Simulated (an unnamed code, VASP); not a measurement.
# CaFe2As2: VASP beside the unnamed code

Aim: how closely do two programs agree when they are given the same cell, functional and k mesh? Other levels of theory on this material are compared in a session of their own.

Calculated with the unnamed code; plane waves, with VASP 6.6.1 beside it; single point at PBEsol and single point at PBEsol, spin-orbit coupling.

**1. Set-up**

The structure is orthorhombic, space group Fmmm (No. 69). The conventional cell has a = 5.488 Å, b = 5.495 Å, c = 11.802 Å, α = 90.00°, β = 90.00°, γ = 90.00°. Nearest to As lie 4 Fe at 2.45 Å and 1 As at 2.92 Å and 4 Ca at 3.11 Å. Nearest to Fe lie 4 As at 2.45 Å. Ca has 8 As at 3.11 Å nearest. Farther neighbours are not listed.

As a file:

```
As Fe Ca
1.0
     0.00000    2.74760    5.90119
     2.74400    0.00000    5.90119
     2.74400    2.74760    0.00000
As Fe Ca
2 2 1
Direct
  0.12376 0.12376 0.87624
  0.87624 0.87624 0.12376
  0.75000 0.75000 0.75000
  0.25000 0.25000 0.25000
  0.50000 0.50000 0.50000
```

**2. VASP: single point, PBEsol**

A single point gives forces, pressure and levels at one fixed geometry, so differences don't come from the geometry; what else differs is listed under the comparison.

Lines of VASP's logs that name or quote its potential files are left out.

The input, INCAR:

```
SYSTEM = CaFe2As2
PREC = Accurate
ENCUT = 400
EDIFF = 1E-06
NELM = 150
ISMEAR = 1
SIGMA = 0.15
LREAL = .FALSE.
ALGO = Normal
GGA = PS
NBANDS = 26
ISPIN = 2
MAGMOM = 0 0 3 -3 0
LMAXMIX = 4
LORBIT = 11
LWAVE = .FALSE.
LCHARG = .FALSE.
KPAR = 4
```

The input, POSCAR:

```
CaFe2As2
1.0
    0.0000000000      2.7476037344      5.9011939204
    2.7440008356      0.0000000000      5.9011939204
    2.7440008356      2.7476037344      0.0000000000
As Fe Ca
2 2 1
Direct
    0.1237645000      0.1237645000      0.8762355000
    0.8762355000      0.8762355000      0.1237645000
    0.7500000000      0.7500000000      0.7500000000
    0.2500000000      0.2500000000      0.2500000000
    0.5000000000      0.5000000000      0.5000000000
```

The input, KPOINTS:

```
Automatic mesh
0
Gamma
8 8 8
0 0 0
```

Potentials, in the order of the species: As, Fe and Ca_sv (PBE family, release 64).

On the command line:

```sh
$ mpirun -np 4 vasp_std
```

Numbers of over 12 decimals in the logs are rounded to 6 here.

What it wrote:

```text
[banner, memory and clock lines left out]
running    4 mpi-ranks, on    1 nodes
 distrk:  each k-point on    1 cores,    4 groups
 distr:  one band on    1 cores,    1 groups

 POSCAR found type information on POSCAR AsFeCa
 POSCAR found :  3 types and       5 ions
|                                                                             |
|               ----> ADVICE to this user running VASP <----                  |
|                                                                             |
|     You enforced a specific xc type in the INCAR file but a different       |
|     [... a line on the potential file left out ...]
|     I HOPE YOU KNOW WHAT YOU ARE DOING!                                     |
|                                                                             |

 LDA part: xc-table for (Slater+PW92), standard interpolation
 POSCAR, INCAR and KPOINTS ok, starting setup
 FFT: planning ... GRIDC
 FFT: planning ... GRID_SOFT
 FFT: planning ... GRID
 WAVECAR not read
 entering main loop
       N       E                     dE             d eps       ncg     rms          rms(c)
DAV:   1     0.247309370861E+03    0.24731E+03   -0.13548E+04  9880   0.115E+03
DAV:   2    -0.165229197488E+02   -0.26383E+03   -0.25474E+03  9884   0.329E+02
DAV:   3    -0.355232129351E+02   -0.19000E+02   -0.18370E+02 16176   0.888E+01
DAV:   4    -0.364348407319E+02   -0.91163E+00   -0.90067E+00 14784   0.176E+01
DAV:   5    -0.364905549260E+02   -0.55714E-01   -0.55641E-01 16968   0.352E+00    0.203E+01
DAV:   6    -0.524412879206E+02   -0.15951E+02   -0.13513E+02 14360   0.134E+02    0.523E+01
DAV:   7    -0.323896883007E+02    0.20052E+02   -0.56297E+01 13248   0.982E+01    0.543E+00
DAV:   8    -0.325129388118E+02   -0.12325E+00   -0.63455E+00 15622   0.152E+01    0.265E+00
DAV:   9    -0.324130355044E+02    0.99903E-01   -0.63641E-01 16596   0.703E+00    0.118E+00
DAV:  10    -0.324177021498E+02   -0.46666E-02   -0.62506E-02 13630   0.166E+00    0.477E-01
DAV:  11    -0.324184074700E+02   -0.70532E-03   -0.94440E-03 16326   0.890E-01    0.574E-01
DAV:  12    -0.324174889957E+02    0.91847E-03   -0.43674E-03 15968   0.843E-01    0.102E-01
DAV:  13    -0.324175145869E+02   -0.25591E-04   -0.11381E-03 12614   0.222E-01    0.578E-02
DAV:  14    -0.324175048230E+02    0.97639E-05   -0.79727E-05 15904   0.675E-02    0.283E-02
DAV:  15    -0.324175052316E+02   -0.40860E-06   -0.26528E-05 16240   0.472E-02    0.988E-03
DAV:  16    -0.324175054285E+02   -0.19689E-06   -0.49769E-06 12526   0.192E-02
   1 F= -.32417505E+02 E0= -.32414370E+02  d E =-.940666E-02  mag=    -0.0000
```

From OUTCAR (step 2):

```text
ion  position               nearest neighbor table
   1  0.124  0.124  0.876-   4 2.45   4 2.45   3 2.45   3 2.45
   2  0.876  0.876  0.124-   3 2.45   3 2.45   4 2.45   4 2.45
   3  0.750  0.750  0.750-   2 2.45   2 2.45   1 2.45   1 2.45   4 2.74   4 2.74   4 2.75   4 2.75

  LATTYP: Found a face centered orthorhombic cell.
 ALAT       =     5.4880016712
 B/A-ratio  =     1.0013130094
 C/A-ratio  =     2.1505802199

 Subroutine GETGRP returns: Found  8 space group operations
 (whereof  8 operations were pure point group operations)

The static configuration has the point symmetry D_2h.

 Found     95 irreducible k-points:

   k-points           NKPTS =     95   k-points in BZ     NKDIM =     95   number of bands    NBANDS=     26

   dimension x,y,z NGX =    42 NGY =   42 NGZ =   28
   dimension x,y,z NGXF=    84 NGYF=   84 NGZF=   56

   ENCUT  =  400.0 eV  29.40 Ry    5.42 a.u.  10.62 10.61  6.33*2*pi/ulx,y,z

   NELECT =      36.0000    total number of electrons

 k-points in reciprocal lattice and weights: Automatic mesh
   0.00000000  0.00000000  0.00000000       0.002
   0.12500000 -0.00000000  0.00000000       0.016
   0.25000000 -0.00000000  0.00000000       0.016
   0.37500000 -0.00000000 -0.00000000       0.016
   0.50000000 -0.00000000  0.00000000       0.008
   0.12500000  0.12500000  0.00000000       0.004
   0.25000000  0.12500000  0.00000000       0.016
   0.37500000  0.12500000 -0.00000000       0.016
   0.50000000  0.12500000 -0.00000000       0.016
[...]
-0.12500000  0.37500000  0.50000000       0.004
   0.00000000  0.50000000  0.50000000       0.002

 average (electrostatic) potential at core
       1 -49.0849       2 -49.0849       3 -43.6889       4 -43.6889       5 -44.5482

 E-fermi :   5.3516

 spin component 1
 k-point     1 :       0.0000    0.0000    0.0000
  band No.  band energies     occupation
    ...
     14       3.3577      1.00000
     15       4.9578      1.00065
     16       5.0327      1.00521
     17       5.0337      1.00533
     18       5.2458      0.96182
     19       5.9501     -0.00000
     20       6.0574     -0.00000
     21       6.9787     -0.00000
     22       6.9791     -0.00000
     23       7.4527     -0.00000
    ...

 k-point     2 :       0.1250   -0.0000    0.0000
  band No.  band energies     occupation
    ...
     14       3.4129      1.00000
     15       4.5920      1.00000
     16       4.9504      1.00051
     17       4.9960      1.00202
     18       5.2661      0.90607
     19       5.7911     -0.00014
     20       6.0953     -0.00000
     21       6.7889     -0.00000
     22       6.9955     -0.00000
     23       8.1170     -0.00000
    ...

 k-point     3 :       0.2500   -0.0000    0.0000
  band No.  band energies     occupation
    ...
     14       3.4153      1.00000
     15       4.1571      1.00000
     16       4.7240      1.00000
     17       4.8269      1.00000
     18       5.2724      0.88539
     19       5.5754     -0.02802
     20       6.1322     -0.00000
     21       6.6266     -0.00000
     22       7.4408     -0.00000
     23       7.7676     -0.00000
    ...

 k-point     4 :       0.3750   -0.0000   -0.0000
  band No.  band energies     occupation
    ...
     14       3.5748      1.00000
     15       3.8942      1.00000
     16       4.4250      1.00000
     17       4.5802      1.00000
     18       5.2262      0.99882
     19       5.5916     -0.02307
     20       5.9543     -0.00000
     21       6.8596     -0.00000
     22       6.9830     -0.00000
     23       8.2195     -0.00000
    ...

 k-point     5 :       0.5000   -0.0000    0.0000
  band No.  band energies     occupation
    ...
     14       3.6695      1.00000
     15       3.7498      1.00000
     16       4.2237      1.00000
     17       4.4820      1.00000
     18       5.2086      1.01958
     19       5.7433     -0.00070
     20       5.8622     -0.00001
     21       6.3501     -0.00000
     22       7.3296     -0.00000
     23       8.2197     -0.00000
    ...

 k-point     6 :       0.1250    0.1250    0.0000
  band No.  band energies     occupation
    ...
     14       3.3683      1.00000
     15       4.8533      1.00001
     16       5.0476      1.00732
     17       5.0488      1.00752
     18       5.2386      0.97711
     19       6.0577     -0.00000
     20       6.0864     -0.00000
     21       7.0469     -0.00000
     22       7.0477     -0.00000
     23       7.3648     -0.00000
    ...

  Total       -3.2821967     -3.3612913     -5.3046714     -0.0000000      0.0000000      0.0000000
  in kB      -59.0972087    -60.5213367    -95.5126397     -0.0000000      0.0000000      0.0000000
  external PRESSURE =     -71.7103950 kB  Pullay stress =       0.0000000 kB

  energy-cutoff  :      400.00
  volume of cell :       88.98
      direct lattice vectors                 reciprocal lattice vectors
     0.000000000  2.747603734  5.901193920    -0.182215688  0.181976751  0.084728617
     2.744000836  0.000000000  5.901193920     0.182215688 -0.181976751  0.084728617
     2.744000836  2.747603734  0.000000000     0.182215688  0.181976751 -0.084728617

 POSITION                                       TOTAL-FORCE (eV/Angst)
 -----------------------------------------------------------------------------------
      2.74400      2.74760      1.46072         0.000000     -0.000000      1.901205
      2.74400      2.74760     10.34167         0.000000     -0.000000     -1.901205
      4.11600      4.12141      8.85179        -0.000000     -0.000000      0.000000
      1.37200      1.37380      2.95060         0.000000      0.000000      0.000000
      2.74400      2.74760      5.90119         0.000000     -0.000000      0.000000
 -----------------------------------------------------------------------------------
    total drift:                               -0.000000     -0.000000      0.000000

  FREE ENERGIE OF THE ION-ELECTRON SYSTEM (eV)
  ---------------------------------------------------
  free  energy   TOTEN  =       -32.4175054285 eV

  energy  without entropy=      -32.4080987707  energy(sigma->0) =      -32.41436988

 total charge
# of ion       s       p       d       tot
------------------------------------------
    1        1.218   1.549   0.061   2.828
    2        1.218   1.549   0.061   2.828
    3        0.375   0.435   6.312   7.123
    4        0.375   0.435   6.312   7.123
    5        2.030   5.842   0.268   8.140
--------------------------------------------------
tot          5.217   9.811  13.014  28.041

 magnetization (x)
# of ion       s       p       d       tot
------------------------------------------
    1        0.000   0.000   0.000   0.000
    2        0.000   0.000   0.000   0.000
    3        0.026   0.038   1.963   2.027
    4       -0.026  -0.038  -1.963  -2.027
    5        0.000   0.000   0.000   0.000
--------------------------------------------------
tot          0.000   0.000   0.000   0.000

[... 1 further part left out ...]
```

The run ends at a pressure of -7.17 GPa, with forces up to 1.9 eV/Å.

(Continued in part 2 of 2.)

[Lines on the potential files, build, host, timing and source positions are cut from VASP's logs without a mark.]

[Logs are printed without paths, hosts, clocks, repeated set-up lines and the standing remarks that a program may print on its own settings, such as how far it seeks lower states.]

[Hosts, paths, dates, database ids (printed as entryN), source tags and the programs' standing remarks are cut or masked in the printed files.]
